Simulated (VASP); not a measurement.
# Shielding tensors and field gradients of BaF2, part 3 of 3

Wanted: the shieldings and field gradients at the nuclei of BaF2. The cell has space group P6_3/mmc, a computed entry that need not be the common form of this compound. The start is a computed cell from the Materials Project.

VASP 6.6.1, plane waves and PAW; the level of theory is named at each step.

So far. Step 2 (Ground state): The cell has a gap of 5.64 eV on this mesh and a pressure of -6.6 GPa, which holds the misfit of the given cell and coordinates with this functional, and any error of cutoff, mesh and data sets. Spin-orbit coupling is left out, which can shift or reorder these edges.

### Step 3. Shielding tensors (continued)

Level of this step: chemical shifts by linear response (GIPAW), LDA; plane waves and PAW (Ba_sv, F) (VASP).

From OUTCAR (step 3):

```text
 Found     10 irreducible k-points:

   ENCUT  =  560.0 eV  41.16 Ry    6.42 a.u.   8.60  8.60 12.00*2*pi/ulx,y,z

   NELECT =      48.0000    total number of electrons

  Total       -4.7307072     -4.7307072     -3.6910114     -0.0000000      0.0000000      0.0000000
  in kB      -70.9212966    -70.9212966    -55.3344986     -0.0000000      0.0000000      0.0000000
  external PRESSURE =     -65.7256972 kB  Pullay stress =       0.0000000 kB

  energy-cutoff  :      560.00
  volume of cell :      106.87
      direct lattice vectors                 reciprocal lattice vectors
     4.455390466  0.000000000  0.000000000     0.224447219  0.129584662  0.000000000
    -2.227695233  3.858481327  0.000000000     0.000000000  0.259169325  0.000000000
     0.000000000  0.000000000  6.216670000     0.000000000  0.000000000  0.160857823

 POSITION                                       TOTAL-FORCE (eV/Angst)
 -----------------------------------------------------------------------------------
      2.22770      1.28616      4.66250         0.000000      0.000000      0.000000
     -0.00000      2.57232      1.55417        -0.000000     -0.000000      0.000000
     -0.00000      2.57232      4.66250        -0.000000     -0.000000      0.000000
      2.22770      1.28616      1.55417         0.000000      0.000000     -0.000000
      0.00000      0.00000      0.00000        -0.000000     -0.000000      0.000000
      0.00000      0.00000      3.10833        -0.000000     -0.000000      0.000000
 -----------------------------------------------------------------------------------
    total drift:                               -0.000000     -0.000000     -0.000000

 Electric field gradients after diagonalization (V/A^2)
 (convention: |V_zz| > |V_xx| > |V_yy|)
----------------------------------------------------------------------
 ion       V_xx      V_yy      V_zz     asymmetry (V_yy - V_xx)/ V_zz
----------------------------------------------------------------------
   1     -98.132   -98.131   196.263       0.000
   2     -98.132   -98.131   196.263       0.000
   3     -12.200   -12.184    24.384       0.001
   4     -12.200   -12.184    24.384       0.001
   5      11.146    11.131   -22.278       0.001
   6      11.146    11.131   -22.278       0.001
----------------------------------------------------------------------

  ORBITAL MAGNETIC SUSCEPTIBILITY, excluding core contribution
 -------------------------------------------------------------
  Approximate magnetic susceptibility, pGv (10^-6 cm^3/mole)
     1        -78.617422          0.000000          0.000000
     2          0.000000        -78.603838          0.000000
     3          0.000000          0.000000        -78.240271
 -------------------------------------------------------------
  Approximate magnetic susceptibility, vGv (10^-6 cm^3/mole)
     1        -69.785419          0.000000          0.000000
     2          0.000000        -69.713035          0.000000
     3          0.000000          0.000000        -70.231204

  CSA tensor (J. Mason, Solid State Nucl. Magn. Reson. 2, 285 (1993))
  for chemical shielding  (including the isotropic core contribution)

  BDIR labels direction of applied magnetic field (i.e. B0)
  For BDIR==1, B0 along x-axis, etc.
  Induced field listed along cartesian directions for each BDIR
 ------------------------------------------------------------------------------------------
                 EXCLUDING G=0 CONTRIBUTION              INCLUDING G=0 CONTRIBUTION
 ------------------------------------------------------------------------------------------
  ion  BDIR            X           Y           Z                X           Y           Z
          (   iso_shield        span        skew ) (   iso_shield        span        skew )
 ------------------------------------------------------------------------------------------
    1     1    5220.2322      0.0000     -0.0000        5233.3201      0.0000     -0.0000
          2       0.0000   5220.2269      0.0000           0.0000   5233.3130      0.0000
          3       0.0000      0.0000   5000.5273           0.0000      0.0000   5013.5661
          (    5146.9955    219.7049     -1.0000 ) (    5160.0664    219.7540     -0.9999 )

    2     1    5220.2322      0.0000     -0.0000        5233.3201      0.0000     -0.0000
          2       0.0000   5220.2269      0.0000           0.0000   5233.3130      0.0000
          3       0.0000      0.0000   5000.5273           0.0000      0.0000   5013.5661
          (    5146.9955    219.7049     -1.0000 ) (    5160.0664    219.7540     -0.9999 )

    3     1      93.0313      0.0000     -0.0000         106.1192      0.0000     -0.0000
          2       0.0000     93.0209     -0.0000           0.0000    106.1071     -0.0000
          3       0.0000      0.0000     58.2412           0.0000      0.0000     71.2800
          (      81.4312     34.7901     -0.9994 ) (      94.5021     34.8392     -0.9993 )

    4     1      93.0313      0.0000     -0.0000         106.1192      0.0000     -0.0000
          2       0.0000     93.0209     -0.0000           0.0000    106.1071     -0.0000
          3       0.0000      0.0000     58.2412           0.0000      0.0000     71.2800
          (      81.4312     34.7901     -0.9994 ) (      94.5021     34.8392     -0.9993 )

    5     1     196.6091      0.0000      0.0000         209.6969      0.0000      0.0000
          2       0.0000    196.6158     -0.0012           0.0000    209.7019     -0.0012
          3       0.0000      0.0026    214.1331           0.0000      0.0026    227.1719
          (     202.4527     17.5241      0.9992 ) (     215.5236     17.4750      0.9994 )

    6     1     196.6091      0.0000      0.0000         209.6969      0.0000      0.0000
          2       0.0000    196.6158      0.0012           0.0000    209.7019      0.0012
          3       0.0000     -0.0026    214.1331           0.0000     -0.0026    227.1719
          (     202.4527     17.5241      0.9992 ) (     215.5236     17.4750      0.9994 )
 ------------------------------------------------------------------------------------------

[... 7 parts as in an earlier step ...]

[... 1 further part left out ...]
```

Spin-orbit coupling is left out, which changes shieldings on and beside heavy atoms by much.

Numbers from this step:

```
free energy (TOTEN)            : -36.47 eV
Fermi energy                   : -0.9116 eV
pressure                       : -6.573 GPa
gap on the k-mesh              : 5.634 eV
least direct gap on the k-mesh : 5.634 eV
```

Valence and core; the G = 0 term is that of a spherical sample. NMR shielding, by row:

```csv
atom,isotropic shielding (ppm),span (ppm),skew,isotropic shielding without the G = 0 term (ppm)
Ba1,5160,219.8,-0.9999,5147
Ba2,5160,219.8,-0.9999,5147
F3,94.5,34.84,-0.9993,81.43
F4,94.5,34.84,-0.9993,81.43
F5,215.5,17.48,0.9994,202.5
F6,215.5,17.48,0.9994,202.5
```

Ordered as |Vzz| ≥ |Vxx| ≥ |Vyy|, the program's way. Electric field gradients, by row:

```csv
atom,Vxx (V/Å²),Vyy (V/Å²),Vzz (V/Å²),asymmetry
Ba1,-98.13,-98.13,196.3,0
Ba2,-98.13,-98.13,196.3,0
F3,-12.2,-12.18,24.38,0.001
F4,-12.2,-12.18,24.38,0.001
F5,11.15,11.13,-22.28,0.001
F6,11.15,11.13,-22.28,0.001
```

### Step 4. Results

| Property | Result |
| --- | --- |
| Ba, isotropic shielding | 5160.1 ppm |
| F, isotropic shielding | 94.5, 215.5 ppm |

In words: At LDA the isotropic shieldings are Ba 5160.1 ppm; F 94.5, 215.5 ppm. The widest tensor is that of Ba1, with a span (largest less smallest principal value) of 220 ppm. The largest field gradient is Vzz = 196 V/Å² at Ba1. Shifts were not obtained, since a shift is the shielding of a reference compound, computed alike, less these values; differences between sites of one element need no reference, and the more shielded site has the lower shift. The G = 0 term is the part set by the sample's shape, taken here for a sphere. Spin-orbit effects on the shifts of and near heavy atoms are left out. No finer mesh was run, so convergence in it isn't shown. VASP's guide advises NLSPLINE for shieldings, which this input doesn't set; the effect wasn't tested. The cell has space group P6_3/mmc, a computed entry that need not be the common form of this compound. The given cell is kept, although it stands at -6.6 GPa at LDA and ENCUT = 560 eV, which holds the mismatch of the given cell with this functional, any error of the entry itself and any basis-set error.

What the underlying runs cost (VASP, LDA, BaF2, 6 atoms, k-mesh 5×5×3), all on 2 MPI ranks of AMD EPYC 7R43 (Zen 3), shared host:

| run | cutoff | wall time |
| --- | --- | --- |
| SCF | 520 eV | 22 s |
| NMR shieldings and field gradients | 560 eV | 18 min |

[Lines on the potential files, build, host, timing and source positions are cut from VASP's logs without a mark.]

[Logs are printed without paths, hosts, clocks, repeated set-up lines and the standing remarks that a program may print on its own settings, such as how far it seeks lower states.]

[Hosts, paths, dates, database ids (printed as entryN), source tags and the programs' standing remarks are cut or masked in the printed files.]
